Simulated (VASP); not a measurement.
# Ir2Pb (Fd-3m) in VASP: notebook

Runs on Ir2Pb. Level: PBEsol. Tasks: single point, relaxation of cell and atoms.

Program: VASP 6.6.1. These are calculated values, not measurements. Logs are shortened: lines on timing, memory, paths and dates and some standing lists are left out, and cuts for length are marked.

## 1. The cell of the first run

Symmetry: Fd-3m, No. 227, cubic system. The conventional cell has a = 7.024 Å, b = 7.024 Å, c = 7.024 Å, α = 90.00°, β = 90.00°, γ = 90.00°. Pb (site symmetry -43m) has 12 Ir at 2.91 Å and 4 Pb at 3.04 Å within 3.8 Å. Ir (site symmetry -3m) has 6 Ir at 2.48 Å and 6 Pb at 2.91 Å within 3.3 Å.

## 2. Single point, PBEsol

INCAR reads:

```
  ALGO = Fast
  EDIFF = 1E-7
  ENCUT = 520
  GGA = PS
  ISIF = 2
  ISMEAR = 0
  LASPH = True
  LCHARG = False
  LREAL = False
  LWAVE = False
  NBANDS = 41
  NELM = 100
  PREC = Accurate
  SIGMA = 0.1
```

KPOINTS reads:

```
k-points
0
Gamma
  4 4 4
```

POSCAR reads:

```
Ir2Pb
1.0
    0.0000000000      3.5120917181      3.5120917181
    3.5120917181      0.0000000000      3.5120917181
    3.5120917181      3.5120917181      0.0000000000
Pb Ir
2 4
Direct
    0.5000000000      0.5000000000      0.5000000000
    0.7500000000      0.7500000000      0.7500000000
    0.1250000000      0.1250000000      0.1250000000
    0.6250000000      0.1250000000      0.1250000000
    0.1250000000      0.1250000000      0.6250000000
    0.1250000000      0.6250000000      0.1250000000
```

Potentials or basis: VASP PAW PBE potentials, release 64 (Pb_d, Ir).

The run is started by

```console
$ cat potpaw_PBE.64/Pb_d/POTCAR potpaw_PBE.64/Ir/POTCAR > POTCAR
$ mpirun -np 1 vasp_std > vasp.out
```

OUTCAR:

```text
EDIFF = 1E-7
   ENCUT = 520
   GGA = PS
   ISIF = 2
   ISMEAR = 0
   LASPH = True
   LREAL = False
   NELM = 100
   PREC = Accurate

 ion  position               nearest neighbor table
   1  0.500  0.500  0.500-   6 2.91   4 2.91   4 2.91   6 2.91   4 2.91   5 2.91   6 2.91   3 2.91
                             3 2.91   5 2.91   5 2.91   3 2.91   2 3.04   2 3.04   2 3.04   2 3.04
   2  0.750  0.750  0.750-   4 2.91   5 2.91   6 2.91   4 2.91   6 2.91   4 2.91   6 2.91   3 2.91
                             5 2.91   3 2.91   5 2.91   3 2.91   1 3.04   1 3.04   1 3.04   1 3.04
   3  0.125  0.125  0.125-   4 2.48   5 2.48   6 2.48   5 2.48   6 2.48   4 2.48   1 2.91   2 2.91
                             1 2.91   2 2.91   1 2.91   2 2.91
   4  0.625  0.125  0.125-   3 2.48   5 2.48   6 2.48   3 2.48   5 2.48   6 2.48   2 2.91   1 2.91
                             1 2.91   2 2.91   2 2.91   1 2.91
   5  0.125  0.125  0.625-   3 2.48   3 2.48   4 2.48   6 2.48   6 2.48   4 2.48   1 2.91   2 2.91
                             1 2.91   2 2.91   1 2.91   2 2.91
   6  0.125  0.625  0.125-   3 2.48   5 2.48   3 2.48   4 2.48   5 2.48   4 2.48   2 2.91   1 2.91
                             2 2.91   2 2.91   1 2.91   1 2.91

  LATTYP: Found a face centered cubic cell.
 ALAT       =     7.0241834362

  Lattice vectors:

 A1 = (   0.0000000000,   3.5120917181,   3.5120917181)
 A2 = (   3.5120917181,   0.0000000000,   3.5120917181)
 A3 = (   3.5120917181,   3.5120917181,   0.0000000000)

Analysis of symmetry for initial positions (statically):
=====================================================================
 Subroutine PRICEL returns:
 Original cell was already a primitive cell.

 Routine SETGRP: Setting up the symmetry group for a
 face centered cubic supercell.

 Subroutine GETGRP returns: Found 48 space group operations
 (whereof 24 operations were pure point group operations)
 out of a pool of 48 trial point group operations.

The static configuration has the point symmetry T_d .
 The point group associated with its full space group is O_h .

Analysis of symmetry for dynamics (positions and initial velocities):
=====================================================================
 Subroutine PRICEL returns:
 Original cell was already a primitive cell.

 Routine SETGRP: Setting up the symmetry group for a
 face centered cubic supercell.

 Subroutine GETGRP returns: Found 48 space group operations
 (whereof 24 operations were pure point group operations)
 out of a pool of 48 trial point group operations.

The dynamic configuration has the point symmetry T_d .
 The point group associated with its full space group is O_h .

[... 95 lines left out ...]
   ISIF   =      2    stress and relaxation
   ISYM   =      2    0-nonsym 1-usesym 2-fastsym
   POTIM  = 0.5000    time-step for ionic-motion
   TEBEG  =    0.0;   TEEND  =   0.0 temperature during run
   PSTRESS=    0.0 pullay stress
   NELECT =      64.0000    total number of electrons
   NUPDOWN=      -1.0000    fix difference up-down
   EMIN   =  10.00;   EMAX   =-10.00  energy-range for DOS
   EFERMI =   0.00;   METHOD = LEGACY
   ISMEAR =     0;   SIGMA  =   0.10  broadening in eV -4-tet -1-fermi 0-gaus
   EFERMI_NEDOS =   21; number of points for ismear=-14 and -15
   IALGO  =     68    algorithm
   IMIX   =      4    mixing-type and parameters
     AMIX     =   0.40;   BMIX     =  1.00
     AMIX_MAG =   1.60;   BMIX_MAG =  1.00
  volume/ion in A,a.u.               =      14.44        97.45
  Fermi-wavevector in a.u.,A,eV,Ry     =   1.479877  2.796562 29.797251  2.190036
  Thomas-Fermi vector in A             =   2.593981
   LORBIT       =      0    0 simple, 1 ext, 2 COOP (PROOUT), +10 PAW based schemes
   GGA     = PS    functional components
   LHFCALC =     F    Hartree Fock is set to
   AEXX    =    0.0000 exact exchange contribution
   IVDW    =     0    specifies the selected vdW correction
   LEPSILON=     F    determine dielectric tensor
   LRPA    =     F    only Hartree local field effects (RPA)
 non-spin polarized calculation
 RMM-DIIS sequential band-by-band and
 Gauss-broadening in eV      SIGMA  =   0.10
  energy-cutoff  :      520.00
  volume of cell :       86.64
 maximum number of plane-waves:      2346
 NGX is ok and might be reduce to    40
   NGX = 19   NGY = 19   NGZ = 19

 number of electron      64.0000003 magnetization

 Free energy of the ion-electron system (eV)
  ---------------------------------------------------
  ext. energy  EPLUGINS =         0.00000000
  ---------------------------------------------------
  free energy    TOTEN  =       -40.27415732 eV

  energy without entropy =      -40.23140021  energy(sigma->0) =      -40.25277877

 E-fermi :  12.9085     XC(G=0): -14.0453

 val. band max:       12.8676907677   @ k =  -0.2500   0.5000   0.2500
 cond. band min:      12.9121774272   @ k =   0.5000   0.2500   0.0000
 fundamental gap:      0.0444866595
 Fermi energy:        12.9084961375

 k-point     1 :       0.0000    0.0000    0.0000
  band No.  band energies     occupation
      1      -4.6777      2.00000
      2      -4.6777      2.00000
      3      -4.6777      2.00000
      4      -4.6053      2.00000
      5      -4.6053      2.00000
      6      -4.1912      2.00000
[... 341 lines left out ...]
     40      20.4249      0.00000
     41      20.9626      0.00000

------------------------ aborting loop because EDIFF is reached ----------------------------------------

  FORCE on cell =-STRESS in cart. coord.  units (eV):
  Direction    XX          YY          ZZ          XY          YZ          ZX
  --------------------------------------------------------------------------------------
  -------------------------------------------------------------------------------------
  Total       41.9335067     41.9335067     41.9335067      0.0000000      0.0000000      0.0000000
  in kB      775.4328968    775.4328968    775.4328968      0.0000000      0.0000000      0.0000000
  external PRESSURE =     775.4328968 kB  Pullay stress =       0.0000000 kB

 VOLUME and BASIS-vectors are now :
 -----------------------------------------------------------------------------
  energy-cutoff  :      520.00
  volume of cell :       86.64
      direct lattice vectors                 reciprocal lattice vectors
     0.000000000  3.512091718  3.512091718    -0.142365303  0.142365303  0.142365303
     3.512091718  0.000000000  3.512091718     0.142365303 -0.142365303  0.142365303
     3.512091718  3.512091718  0.000000000     0.142365303  0.142365303 -0.142365303

 POSITION                                       TOTAL-FORCE (eV/Angst)
 -----------------------------------------------------------------------------------
      3.51209      3.51209      3.51209         0.000000      0.000000      0.000000
      5.26814      5.26814      5.26814        -0.000000     -0.000000     -0.000000
      0.87802      0.87802      0.87802         0.000000      0.000000     -0.000000
      0.87802      2.63407      2.63407         0.000000      0.000000     -0.000000
      2.63407      2.63407      0.87802         0.000000      0.000000     -0.000000
      2.63407      0.87802      2.63407         0.000000      0.000000     -0.000000
 -----------------------------------------------------------------------------------
    total drift:                               -0.000000     -0.000000      0.000000

  FREE ENERGIE OF THE ION-ELECTRON SYSTEM (eV)
  ---------------------------------------------------
  free  energy   TOTEN  =       -40.2741573237 eV

  energy  without entropy=      -40.2314002080  energy(sigma->0) =      -40.25277877
```

Run time: 1.9 min. Hardware: 1 thread of Intel Xeon 8259CL, shared host; peak memory 0.24 GiB.

Results:

| Quantity | Value |
| --- | --- |
| Free energy | -40.2742 eV |
| Pressure | 77.5 GPa |
| Band gap on the k mesh | zero (bands 32 and 33 overlap by 0.76 eV) |

Caveat: the k points lie up to 0.39 Å⁻¹ apart, too coarse for converged energies and pressures of a metal; the PAW data sets were made with another functional, which shifts forces and pressure a little; spin-orbit coupling is left out, which moves the levels of the heavy elements.

## 3. Single point, PBEsol

This run uses another cell than the first one, of 18.07 Å³/atom.

INCAR reads:

```
PREC = Accurate
ENCUT = 520
EDIFF = 1E-6
ISMEAR = 0
SIGMA = 0.1
LREAL = False
LASPH = True
NELM = 100
ALGO = Normal
ISIF = 2
LWAVE = False
LCHARG = False
GGA = PS
NBANDS = 41
```

KPOINTS reads:

```
Automatic mesh
0
Gamma
  6 6 6
```

Changes to POSCAR since step 2:

```diff
@@ -2,5 +2,5 @@
 1.0
-    0.0000000000      3.5120917181      3.5120917181
-    3.5120917181      0.0000000000      3.5120917181
-    3.5120917181      3.5120917181      0.0000000000
+    0.0000000000      3.7843599067      3.7843599067
+    3.7843599067      0.0000000000      3.7843599067
+    3.7843599067      3.7843599067      0.0000000000
 Pb Ir
```

Potentials or basis: VASP PAW PBE potentials, release 64 (Pb_d, Ir).

The run is started by

```console
$ cat potpaw_PBE.64/Pb_d/POTCAR potpaw_PBE.64/Ir/POTCAR > POTCAR
$ mpirun -np 1 vasp_std > vasp.out
```

OUTCAR:

```text
PREC = Accurate
   ENCUT = 520
   EDIFF = 1E-6
   ISMEAR = 0
   LREAL = False
   LASPH = True
   NELM = 100
   ISIF = 2
   GGA = PS

 ion  position               nearest neighbor table
   1  0.500  0.500  0.500-   6 3.14   4 3.14   3 3.14   5 3.14   5 3.14   5 3.14   3 3.14   4 3.14
                             6 3.14   4 3.14   3 3.14   6 3.14   2 3.28   2 3.28   2 3.28   2 3.28
   2  0.750  0.750  0.750-   5 3.14   3 3.14   4 3.14   6 3.14   4 3.14   6 3.14   3 3.14   6 3.14
                             5 3.14   3 3.14   5 3.14   4 3.14   1 3.28   1 3.28   1 3.28   1 3.28
   3  0.125  0.125  0.125-   4 2.68   5 2.68   6 2.68   5 2.68   6 2.68   4 2.68   1 3.14   2 3.14
                             1 3.14   2 3.14   1 3.14   2 3.14
   4  0.625  0.125  0.125-   3 2.68   5 2.68   6 2.68   3 2.68   5 2.68   6 2.68   2 3.14   1 3.14
                             2 3.14   1 3.14   1 3.14   2 3.14
   5  0.125  0.125  0.625-   3 2.68   3 2.68   4 2.68   6 2.68   6 2.68   4 2.68   1 3.14   2 3.14
                             1 3.14   2 3.14   1 3.14   2 3.14
   6  0.125  0.625  0.125-   3 2.68   5 2.68   3 2.68   4 2.68   5 2.68   4 2.68   1 3.14   2 3.14
                             2 3.14   1 3.14   1 3.14   2 3.14

  LATTYP: Found a face centered cubic cell.
 ALAT       =     7.5687198134

  Lattice vectors:
[... 186 lines left out ...]

 k-point     1 :       0.0000    0.0000    0.0000
  band No.  band energies     occupation
      1      -7.7013      2.00000
      2      -7.7013      2.00000
      3      -7.7013      2.00000
      4      -7.6624      2.00000
      5      -7.6624      2.00000
      6      -7.4450      2.00000
[... 693 lines left out ...]
     40      15.4311      0.00000
     41      15.7108      0.00000

------------------------ aborting loop because EDIFF is reached ----------------------------------------

  FORCE on cell =-STRESS in cart. coord.  units (eV):
  Direction    XX          YY          ZZ          XY          YZ          ZX
  --------------------------------------------------------------------------------------
  -------------------------------------------------------------------------------------
  Total        0.2426026      0.2426026      0.2426026     -0.0000000     -0.0000000      0.0000000
  in kB        3.5859043      3.5859043      3.5859043     -0.0000000     -0.0000000      0.0000000
  external PRESSURE =       3.5859043 kB  Pullay stress =       0.0000000 kB

 VOLUME and BASIS-vectors are now :
 -----------------------------------------------------------------------------
  energy-cutoff  :      520.00
  volume of cell :      108.39
      direct lattice vectors                 reciprocal lattice vectors
     0.000000000  3.784359907  3.784359907    -0.132122740  0.132122740  0.132122740
     3.784359907  0.000000000  3.784359907     0.132122740 -0.132122740  0.132122740
     3.784359907  3.784359907  0.000000000     0.132122740  0.132122740 -0.132122740

 POSITION                                       TOTAL-FORCE (eV/Angst)
 -----------------------------------------------------------------------------------
      3.78436      3.78436      3.78436         0.000000      0.000000      0.000000
      5.67654      5.67654      5.67654        -0.000000     -0.000000     -0.000000
      0.94609      0.94609      0.94609        -0.000000      0.000000      0.000000
      0.94609      2.83827      2.83827        -0.000000      0.000000      0.000000
      2.83827      2.83827      0.94609        -0.000000      0.000000      0.000000
      2.83827      0.94609      2.83827        -0.000000      0.000000      0.000000
 -----------------------------------------------------------------------------------
    total drift:                               -0.000000     -0.000000      0.000000

  FREE ENERGIE OF THE ION-ELECTRON SYSTEM (eV)
  ---------------------------------------------------
  free  energy   TOTEN  =       -44.5185906283 eV

  energy  without entropy=      -44.4589346172  energy(sigma->0) =      -44.48876262
```

OSZICAR:

```text
N       E                     dE             d eps       ncg     rms          rms(c)
DAV:   1     0.796070934726E+03    0.79607E+03   -0.29052E+04  1312   0.184E+03
DAV:   2     0.371805983192E+02   -0.75889E+03   -0.72956E+03  1314   0.533E+02
DAV:   3    -0.416753121211E+02   -0.78856E+02   -0.71410E+02  1477   0.205E+02
DAV:   4    -0.461251022642E+02   -0.44498E+01   -0.42573E+01  1687   0.512E+01
DAV:   5    -0.462937411019E+02   -0.16864E+00   -0.16828E+00  1871   0.105E+01    0.226E+01
DAV:   6    -0.448479114367E+02    0.14458E+01   -0.39873E+00  1733   0.149E+01    0.936E+00
DAV:   7    -0.445738191732E+02    0.27409E+00   -0.42068E-01  1903   0.634E+00    0.447E+00
DAV:   8    -0.445214244172E+02    0.52395E-01   -0.18264E-01  1709   0.289E+00    0.499E-01
DAV:   9    -0.445186499553E+02    0.27745E-02   -0.17593E-02  1716   0.142E+00    0.129E-01
DAV:  10    -0.445185933449E+02    0.56610E-04   -0.80950E-04  1869   0.356E-01    0.501E-02
DAV:  11    -0.445185910945E+02    0.22504E-05   -0.84320E-05  1570   0.687E-02    0.117E-02
DAV:  12    -0.445185906283E+02    0.46622E-06   -0.69228E-06  1700   0.208E-02
   1 F= -.44518591E+02 E0= -.44488763E+02  d E =-.596560E-01
```

It took 1.8 min on 1 thread of Intel Xeon 8259CL, shared host; peak memory 0.26 GiB.

Results:

```yaml
Free_energy: -44.5186 eV
Pressure: 0.4 GPa
Band_gap_on_the_k_mesh: zero (bands 32 and 33 overlap by 0.86 eV)
```

Levels at points of the mesh, in eV from the Fermi level:
```tsv
k point	band 28	band 29	band 30	band 31	band 32	band 33	band 34	band 35	band 36	band 37
(0.00, 0.00, 0.00)	-0.42	-0.42	-0.42	-0.11	-0.11	-0.07	1.67	2.33	2.33	2.33
(0.50, 0.00, 0.00)	-0.55	-0.48	-0.48	-0.24	-0.23	-0.23	0.66	0.66	2.33	2.86
(0.50, 0.50, 0.00)	-1.82	-0.77	-0.77	-0.42	-0.42	-0.17	-0.17	1.93	1.93	4.23
```

Caveat: the PAW data sets were made with another functional, which shifts forces and pressure a little; spin-orbit coupling is left out, which moves the levels of the heavy elements.

## 4. Single point, PBEsol

This run uses another cell than the first one, of 18.06 Å³/atom.

INCAR reads:

```
PREC = Accurate ; ENCUT = 520
EDIFF = 1E-7 ; ISMEAR = 0
SIGMA = 0.1 ; LREAL = F
LASPH = T ; NELM = 60
ALGO = Fast ; ISIF = 2
LWAVE = F ; LCHARG = T
GGA = PS ; LELF = T
LVHAR = T ; NBANDS = 41
```

KPOINTS reads:

```
regular mesh
0
Gamma
  8 8 8
```

Changes to POSCAR since step 3:

```diff
@@ -2,5 +2,5 @@
 1.0
-    0.0000000000      3.7843599067      3.7843599067
-    3.7843599067      0.0000000000      3.7843599067
-    3.7843599067      3.7843599067      0.0000000000
+    0.0000000000      3.7836275320      3.7836275320
+    3.7836275320      0.0000000000      3.7836275320
+    3.7836275320      3.7836275320      0.0000000000
 Pb Ir
```

The run is started by

```console
$ cat potpaw_PBE.64/Pb_d/POTCAR potpaw_PBE.64/Ir/POTCAR > POTCAR
$ mpirun -np 1 vasp_std > vasp.out
```

It took 4.9 min on 1 thread of Intel Xeon 8259CL, shared host; peak memory 0.3 GiB.

It converged, with:

* Free energy: -44.5317 eV
* Pressure: 0.3 GPa
* Band gap on the k mesh: zero (bands 32 and 33 overlap by 0.86 eV)

Levels at points of the mesh, in eV from the Fermi level:
```tsv
k point	band 30	band 31	band 32	band 33	band 34	band 35
(0.00, 0.00, 0.00)	-0.42	-0.10	-0.10	-0.07	1.68	2.34
(0.50, 0.00, 0.00)	-0.47	-0.24	-0.22	-0.22	0.67	0.67
(0.50, 0.50, 0.00)	-0.76	-0.41	-0.41	-0.17	-0.17	1.94
```

Caveat: the PAW data sets were made with another functional, which shifts forces and pressure a little; spin-orbit coupling is left out, which moves the levels of the heavy elements.

## 5. Relaxation of cell and atoms, PBEsol

INCAR reads:

```
SYSTEM = Ir2Pb
  PREC = Accurate
  ENCUT = 600
  EDIFF = 1E-6
  ISMEAR = 0
  SIGMA = 0.1
  LREAL = .False.
  LASPH = .True.
  NELM = 60
  ALGO = Normal
  ISIF = 3
  LWAVE = .False.
  LCHARG = .False.
  GGA = PS
  IBRION = 2
  NSW = 80
  EDIFFG = -0.05
```

KPOINTS reads:

```
Automatic mesh
0
Gamma
  6 6 6
  0 0 0
```

Changes to POSCAR since step 4:

```diff
@@ -2,5 +2,5 @@
 1.0
-    0.0000000000      3.7836275320      3.7836275320
-    3.7836275320      0.0000000000      3.7836275320
-    3.7836275320      3.7836275320      0.0000000000
+    0.0000000000      3.5120917181      3.5120917181
+    3.5120917181      0.0000000000      3.5120917181
+    3.5120917181      3.5120917181      0.0000000000
 Pb Ir
```

The run is started by

```console
$ cat potpaw_PBE.64/Pb_d/POTCAR potpaw_PBE.64/Ir/POTCAR > POTCAR
$ mpirun -np 1 vasp_std > vasp.out
```

Run time: 8.2 min. Hardware: 1 thread of Intel Xeon 8259CL, shared host; peak memory 0.28 GiB.

It converged, with:

- Free energy: -44.5115 eV
- Relaxed volume: 18.08 Å³/atom
- Relaxed cell: a = 5.353 Å, b = 5.353 Å, c = 5.353 Å, α = 60.00°, β = 60.00°, γ = 60.00°
- Space group after relaxing (to 0.1 Å): Fd-3m (No. 227)
- Pressure after relaxing: 0.2 GPa
- Band gap on the k mesh: zero (bands 32 and 33 overlap by 0.86 eV)

Final structure:
```cif
data_structure
_symmetry_space_group_name_H-M 'P 1'
_symmetry_Int_Tables_number 1
_cell_length_a 5.3531
_cell_length_b 5.3531
_cell_length_c 5.3531
_cell_angle_alpha 60.000
_cell_angle_beta 60.000
_cell_angle_gamma 60.000
_cell_volume 108.47
loop_
_atom_site_label
_atom_site_type_symbol
_atom_site_fract_x
_atom_site_fract_y
_atom_site_fract_z
_atom_site_occupancy
Pb1 Pb 0.50000 0.50000 0.50000 1
Pb2 Pb 0.75000 0.75000 0.75000 1
Ir1 Ir 0.12500 0.12500 0.12500 1
Ir2 Ir 0.62500 0.12500 0.12500 1
Ir3 Ir 0.12500 0.12500 0.62500 1
Ir4 Ir 0.12500 0.62500 0.12500 1
```

Levels at points of the mesh, in eV from the Fermi level:
| k point | band 30 | band 31 | band 32 | band 33 | band 34 | band 35 |
| --- | --- | --- | --- | --- | --- | --- |
| (0.00, 0.00, 0.00) | -0.42 | -0.11 | -0.11 | -0.07 | 1.67 | 2.33 |
| (0.50, 0.00, 0.00) | -0.48 | -0.24 | -0.23 | -0.23 | 0.66 | 0.66 |
| (0.50, 0.50, 0.00) | -0.77 | -0.41 | -0.41 | -0.17 | -0.17 | 1.93 |

Caveat: the volume moved by over 15 % at a fixed basis, so the end points are rough; the PAW data sets were made with another functional, which shifts forces and pressure a little; spin-orbit coupling is left out, which moves the levels of the heavy elements. Zero-point motion and thermal expansion aren't in these numbers.

## 6. Summary

| task | cell | k mesh | cutoff (eV) | gap on the mesh (eV) | pressure (GPa) |
| --- | --- | --- | --- | --- | --- |
| single point | a = 4.967 Å, angles 60.0°, 6 atoms | 4 × 4 × 4 | 520 | none | 77.5 |
| single point | a = 5.352 Å, angles 60.0°, 6 atoms | 6 × 6 × 6 | 520 | none | 0.4 |
| single point | a = 5.351 Å, angles 60.0°, 6 atoms | 8 × 8 × 8 | 520 | none | 0.3 |
| relaxation of cell and atoms | relaxed from a = 4.967 Å, angles 60.0°, 6 atoms | 6 × 6 × 6 | 600 | none | 0.2 |

Alike in all rows: level PBEsol; potentials or basis VASP PAW PBE potentials, release 64 (Pb_d, Ir); no spin polarisation; smearing gaussian 0.1 eV.

Caveats: some runs use coarse meshes; the PAW data sets were made with another functional, which shifts forces and pressure a little; spin-orbit coupling is left out, which moves the levels of the heavy elements; the volume moved by over 15 % at a fixed basis, so the end points are rough (at least some runs).

Absolute energies hang on the potentials; compare differences alone.

The gap in the log of VASP goes by the Fermi energy; the results here count the filled bands.